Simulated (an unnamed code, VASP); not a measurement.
# AlNi3 in two plane-wave programs, part 2 of 2

One calculation is typed for both programs; each brings its own data sets. How far apart do they land? The cell is taken from a series of runs on this material, whose earlier steps may have relaxed, scaled, displaced or heated it; both programs get it as it stands.

VASP 6.6.1 and the unnamed code.

So far: Set-up; the unnamed code: single point, r2SCAN.

## Step 3: VASP: single point, r2SCAN

Level of this step: r2SCAN, spin-polarised from a ferromagnetic start; plane waves and PAW (Al, Ni) (VASP).

The same cell, functional, mesh and smearing now go to VASP, with its own data sets.

Lines of VASP's logs that name or quote its potential files are left out.

Contents of INCAR:

```
SYSTEM = AlNi3
PREC = Accurate
ENCUT = 580
EDIFF = 1E-06
NELM = 200
ISMEAR = -1
SIGMA = 0.1
LREAL = .FALSE.
ALGO = Normal
METAGGA = R2SCAN
LASPH = .TRUE.
NBANDS = 47
ISPIN = 2
MAGMOM = -0.03 -0.03 0.34 0.34 0.34 0.34 0.34 0.34
LMAXMIX = 4
LORBIT = 11
LWAVE = .FALSE.
LCHARG = .FALSE.
ISIF = 2
GGA_COMPAT = .FALSE.
LMIXTAU = .TRUE.
KPAR = 2
```

Contents of POSCAR:

```
AlNi3
1.0
    3.5230547270      0.0000000000      0.0000000000
    0.0000000000      3.5230547270      0.0000000000
    0.0000000000      0.0000000000      7.0461094540
Al Ni
2 6
Direct
    0.0000000000      0.0000000000      0.0000000000
    0.0000000000      0.0000000000      0.5000000000
    0.0000000000      0.5000000000      0.2500000000
    0.0000000000      0.5000000000      0.7500000000
    0.5000000000      0.0000000000      0.2500000000
    0.5000000000      0.0000000000      0.7500000000
    0.5000000000      0.5000000000      0.0000000000
    0.5000000000      0.5000000000      0.5000000000
```

Contents of KPOINTS:

```
Automatic mesh
0
Gamma
11 11 6
0 0 0
```

Potentials, in the order of the species: Al and Ni (PBE family, release 64).

Run with:

```console
> mpirun -np 2 vasp_std
```

Numbers of over 12 decimals in the logs are rounded to 6 here.

The program printed:

```text
[banner, memory and clock lines left out]
running    2 mpi-ranks, on    1 nodes
 distrk:  each k-point on    1 cores,    2 groups
 distr:  one band on    1 cores,    1 groups

 POSCAR found type information on POSCAR AlNi
 POSCAR found :  2 types and       8 ions
|                                                                             |
|               ----> ADVICE to this user running VASP <----                  |
|                                                                             |
|     You enforced a specific xc type in the INCAR file but a different       |
|     [... a line on the potential file left out ...]
|     I HOPE YOU KNOW WHAT YOU ARE DOING!                                     |
|                                                                             |

 LDA part: xc-table for (None), standard interpolation
 POSCAR, INCAR and KPOINTS ok, starting setup
 FFT: planning ... GRIDC
 FFT: planning ... GRID_SOFT
 FFT: planning ... GRID
 WAVECAR not read
 entering main loop
       N       E                     dE             d eps       ncg     rms          rms(c)
DAV:   1     0.461951427389E+03    0.46195E+03   -0.30453E+04 15800   0.206E+03
DAV:   2    -0.564849635104E+02   -0.51844E+03   -0.48949E+03 15806   0.406E+02
DAV:   3    -0.103841076397E+03   -0.47356E+02   -0.43090E+02 16625   0.152E+02
DAV:   4    -0.104936827682E+03   -0.10958E+01   -0.10914E+01 17970   0.249E+01
DAV:   5    -0.104969010488E+03   -0.32183E-01   -0.32179E-01 22196   0.311E+00    0.288E+01
DAV:   6    -0.100889394674E+03    0.40796E+01   -0.10258E+02 17254   0.132E+02    0.302E+01
DAV:   7    -0.889189359841E+02    0.11970E+02   -0.27494E+01 18147   0.656E+01    0.380E+00
DAV:   8    -0.886089037800E+02    0.31003E+00   -0.12313E+00 17619   0.832E+00    0.252E+00
DAV:   9    -0.886747988135E+02   -0.65895E-01   -0.16029E-01 19538   0.538E+00    0.204E+00
DAV:  10    -0.886724373135E+02    0.23615E-02   -0.49004E-02 18460   0.505E+00    0.144E+00
DAV:  11    -0.886734103525E+02   -0.97304E-03   -0.20815E-02 20734   0.258E+00    0.864E-01
DAV:  12    -0.886819544708E+02   -0.85441E-02   -0.17109E-02 21029   0.157E+00    0.295E-01
DAV:  13    -0.886823596247E+02   -0.40515E-03   -0.36506E-03 17839   0.602E-01    0.145E-01
DAV:  14    -0.886826261474E+02   -0.26652E-03   -0.40876E-04 20301   0.215E-01    0.599E-02
DAV:  15    -0.886826309979E+02   -0.48506E-05   -0.10139E-04 16930   0.116E-01    0.162E-02
DAV:  16    -0.886826400474E+02   -0.90495E-05   -0.12327E-05 18790   0.342E-02    0.105E-02
DAV:  17    -0.886826378686E+02    0.21788E-05   -0.29314E-06 14675   0.185E-02    0.334E-03
DAV:  18    -0.886826381510E+02   -0.28243E-06   -0.50423E-07  8820   0.582E-03
   1 F= -.88682638E+02 E0= -.88601585E+02  d E =-.162107E+00  mag=     1.6625
```

OUTCAR, selected parts (step 3):

```text
ion  position               nearest neighbor table
   1  0.000  0.000  0.000-   3 2.49   4 2.49   5 2.49   6 2.49   7 2.49   3 2.49   4 2.49   7 2.49
                             5 2.49   6 2.49   7 2.49   7 2.49
   2  0.000  0.000  0.500-   3 2.49   4 2.49   5 2.49   6 2.49   8 2.49   3 2.49   4 2.49   8 2.49
                             5 2.49   6 2.49   8 2.49   8 2.49
   3  0.000  0.500  0.250-   1 2.49   2 2.49   5 2.49   7 2.49   8 2.49   1 2.49   2 2.49   5 2.49
                             5 2.49   7 2.49   8 2.49   5 2.49
   4  0.000  0.500  0.750-   1 2.49   2 2.49   6 2.49   7 2.49   8 2.49   1 2.49   2 2.49   6 2.49
                             6 2.49   7 2.49   8 2.49   6 2.49
   5  0.500  0.000  0.250-   1 2.49   2 2.49   3 2.49   7 2.49   8 2.49   3 2.49   7 2.49   8 2.49
                             1 2.49   2 2.49   3 2.49   3 2.49
   6  0.500  0.000  0.750-   1 2.49   2 2.49   4 2.49   7 2.49   8 2.49   4 2.49   7 2.49   8 2.49
                             1 2.49   2 2.49   4 2.49   4 2.49
   7  0.500  0.500  0.000-   1 2.49   3 2.49   4 2.49   5 2.49   6 2.49   1 2.49   5 2.49   6 2.49
                             1 2.49   3 2.49   4 2.49   1 2.49
   8  0.500  0.500  0.500-   2 2.49   3 2.49   4 2.49   5 2.49   6 2.49   2 2.49   5 2.49   6 2.49
                             2 2.49   3 2.49   4 2.49   2 2.49

  LATTYP: Found a simple tetragonal cell.
 ALAT       =     3.5230547270
 C/A-ratio  =     2.0000000000

 Subroutine GETGRP returns: Found 16 space group operations
 (whereof 16 operations were pure point group operations)

The static configuration has the point symmetry D_4h.

 Found     84 irreducible k-points:

   k-points           NKPTS =     84   k-points in BZ     NKDIM =     84   number of bands    NBANDS=     47

   dimension x,y,z NGX =    28 NGY =   28 NGZ =   56
   dimension x,y,z NGXF=    56 NGYF=   56 NGZF=  112

   ENCUT  =  580.0 eV  42.63 Ry    6.53 a.u.   6.92  6.92 13.84*2*pi/ulx,y,z

   NELECT =      66.0000    total number of electrons

 k-points in reciprocal lattice and weights: Automatic mesh
   0.00000000  0.00000000  0.00000000       0.001
   0.09090909  0.00000000  0.00000000       0.006
   0.18181818  0.00000000  0.00000000       0.006
   0.27272727  0.00000000  0.00000000       0.006
   0.36363636  0.00000000  0.00000000       0.006
   0.45454545  0.00000000  0.00000000       0.006
   0.09090909  0.09090909  0.00000000       0.006
   0.18181818  0.09090909  0.00000000       0.011
   0.27272727  0.09090909  0.00000000       0.011
[...]
0.45454545  0.36363636  0.50000000       0.011
   0.45454545  0.45454545  0.50000000       0.006

 average (electrostatic) potential at core
       1 -72.6283       2 -72.6283       3 -86.6012       4 -86.6012       5 -86.6012
       6 -86.6012       7 -86.6011       8 -86.6011

 E-fermi :   9.8167

 spin component 1
 k-point     1 :       0.0000    0.0000    0.0000
  band No.  band energies     occupation
    ...
     29       9.3260      0.99266
     30       9.4654      0.97105
     31       9.4657      0.97097
     32       9.4657      0.97097
     33       9.4665      0.97072
     34      10.6988      0.00015
     35      10.6988      0.00015
     36      10.6989      0.00015
     37      15.6455      0.00000
     38      15.6455      0.00000
    ...

 k-point     2 :       0.0909    0.0000    0.0000
  band No.  band energies     occupation
    ...
     29       9.2422      0.99681
     30       9.2424      0.99680
     31       9.2877      0.99498
     32       9.3895      0.98623
     33       9.4658      0.97094
     34      10.2470      0.01334
     35      11.0581      0.00000
     36      11.0583      0.00000
     37      14.4496      0.00000
     38      14.8172      0.00000
    ...

 k-point     3 :       0.1818    0.0000    0.0000
  band No.  band energies     occupation
    ...
     30       8.9891      0.99975
     31       9.1790      0.99830
     32       9.1879      0.99814
     33       9.3977      0.98507
     34       9.4660      0.97087
     35      11.8140      0.00000
     36      11.8141      0.00000
     37      13.0344      0.00000
     38      13.3401      0.00000
     39      16.0270      0.00000
    ...

 k-point     4 :       0.2727    0.0000    0.0000
  band No.  band energies     occupation
    ...
     30       8.9226      0.99987
     31       8.9296      0.99986
     32       8.9391      0.99985
     33       9.0664      0.99945
     34       9.4663      0.97078
     35      11.8531      0.00000
     36      11.9810      0.00000
     37      12.7514      0.00000
     38      12.7516      0.00000
     39      16.4994      0.00000
    ...

 k-point     5 :       0.3636    0.0000    0.0000
  band No.  band energies     occupation
    ...
     30       8.6897      0.99999
     31       8.7182      0.99998
     32       9.0297      0.99962
     33       9.0498      0.99953
     34       9.4666      0.97069
     35      11.0034      0.00001
     36      11.0135      0.00001
     37      13.8231      0.00000
     38      13.8232      0.00000
     39      16.4897      0.00000
    ...

 k-point     6 :       0.4545    0.0000    0.0000
  band No.  band energies     occupation
    ...
     30       8.5413      1.00000
     31       8.5859      1.00000
     32       9.0357      0.99959
     33       9.0514      0.99953
     34       9.4668      0.97065
     35      10.5583      0.00060
     36      10.5613      0.00058
     37      15.0147      0.00000
     38      15.0148      0.00000
     39      16.3208      0.00000
    ...

  Total        0.3707331      0.3707331      0.3640460      0.0000000      0.0000000      0.0000000
  in kB        6.7917828      6.7917828      6.6692755      0.0000000      0.0000000      0.0000000
  external PRESSURE =       6.7509470 kB  Pullay stress =       0.0000000 kB

  energy-cutoff  :      580.00
  volume of cell :       87.46
      direct lattice vectors                 reciprocal lattice vectors
     3.523054727  0.000000000  0.000000000     0.283844583  0.000000000  0.000000000
     0.000000000  3.523054727  0.000000000     0.000000000  0.283844583  0.000000000
     0.000000000  0.000000000  7.046109454     0.000000000  0.000000000  0.141922292

 POSITION                                       TOTAL-FORCE (eV/Angst)
 -----------------------------------------------------------------------------------
      0.00000      0.00000      0.00000         0.000000     -0.000000      0.000000
      0.00000      0.00000      3.52305         0.000000     -0.000000      0.000000
      0.00000      1.76153      1.76153        -0.000000     -0.000000      0.000000
      0.00000      1.76153      5.28458        -0.000000     -0.000000      0.000000
      1.76153      0.00000      1.76153         0.000000      0.000000      0.000000
      1.76153      0.00000      5.28458         0.000000      0.000000     -0.000000
      1.76153      1.76153      0.00000         0.000000     -0.000000     -0.000000
      1.76153      1.76153      3.52305         0.000000     -0.000000     -0.000000
 -----------------------------------------------------------------------------------
    total drift:                                0.000000      0.000000      0.000000

  FREE ENERGIE OF THE ION-ELECTRON SYSTEM (eV)
  ---------------------------------------------------
  free  energy   TOTEN  =       -88.6826381510 eV

  energy  without entropy=      -88.5205314998  energy(sigma->0) =      -88.60158483

 total charge
# of ion       s       p       d       tot
------------------------------------------
    1        0.412   0.417   0.000   0.829
    2        0.412   0.417   0.000   0.829
    3        0.521   0.571   8.395   9.487
    4        0.521   0.571   8.395   9.487
    5        0.521   0.571   8.395   9.487
    6        0.521   0.571   8.395   9.487
    7        0.521   0.571   8.395   9.487
    8        0.521   0.571   8.395   9.487
--------------------------------------------------
tot          3.950   4.263  50.370  58.582

 magnetization (x)
# of ion       s       p       d       tot
------------------------------------------
    1       -0.002  -0.014   0.000  -0.016
    2       -0.002  -0.014   0.000  -0.016
    3       -0.007  -0.023   0.340   0.310
    4       -0.007  -0.023   0.340   0.310
    5       -0.007  -0.023   0.340   0.310
    6       -0.007  -0.023   0.340   0.310
    7       -0.007  -0.023   0.340   0.309
    8       -0.007  -0.023   0.340   0.309
--------------------------------------------------
tot         -0.044  -0.168   2.038   1.826

[... 6 further parts left out ...]
```

SCAN-type functionals tend to overstate the moments of itinerant magnets.

## Step 4: Differences

Known differences besides the potentials themselves: VASP starts from the moments at which the unnamed code ended; VASP keeps PBE cores, the unnamed code makes them for the functional; the data sets hold 114 valence electrons in the unnamed code (on its default PAW (the set named soft_2) files) and 66 in VASP; the cutoff is 500 eV in the unnamed code and 580 eV in VASP; site moments are counted in spheres of each program's own size. Total energies have different zeros and are not compared.

The two programs side by side:

```
          quantity  unnamed  VASP  difference
 total moment (μB)    1.72  1.66       +0.06
moment on Ni4 (μB)    0.34  0.31       +0.03
moment on Ni3 (μB)    0.34  0.31       +0.03
moment on Ni6 (μB)    0.34  0.31       +0.03
moment on Ni5 (μB)    0.34  0.31       +0.03
moment on Ni7 (μB)    0.34  0.31       +0.03
moment on Ni8 (μB)    0.34  0.31       +0.03
```

## Step 5: Outcome

* difference in total moment (single point, r2SCAN): 0.059 μB

**Reading.** The difference in total moment is 0.059 μB (single point, r2SCAN). The data sets hold unlike numbers of valence electrons (114 in the unnamed code and 66 in VASP), so part of the differences may come from the potentials. Such differences can come from data sets, numerical settings and the points named under the comparisons, not from the functional's error against experiment.

[Lines on the potential files, build, host, timing and source positions are cut from VASP's logs without a mark.]

[Logs are printed without paths, hosts, clocks, repeated set-up lines and the standing remarks that a program may print on its own settings, such as how far it seeks lower states.]

[Hosts, paths, dates, database ids (printed as entryN), source tags and the programs' standing remarks are cut or masked in the printed files.]

[VASP runs that did not converge can be left out without a line of their own.]
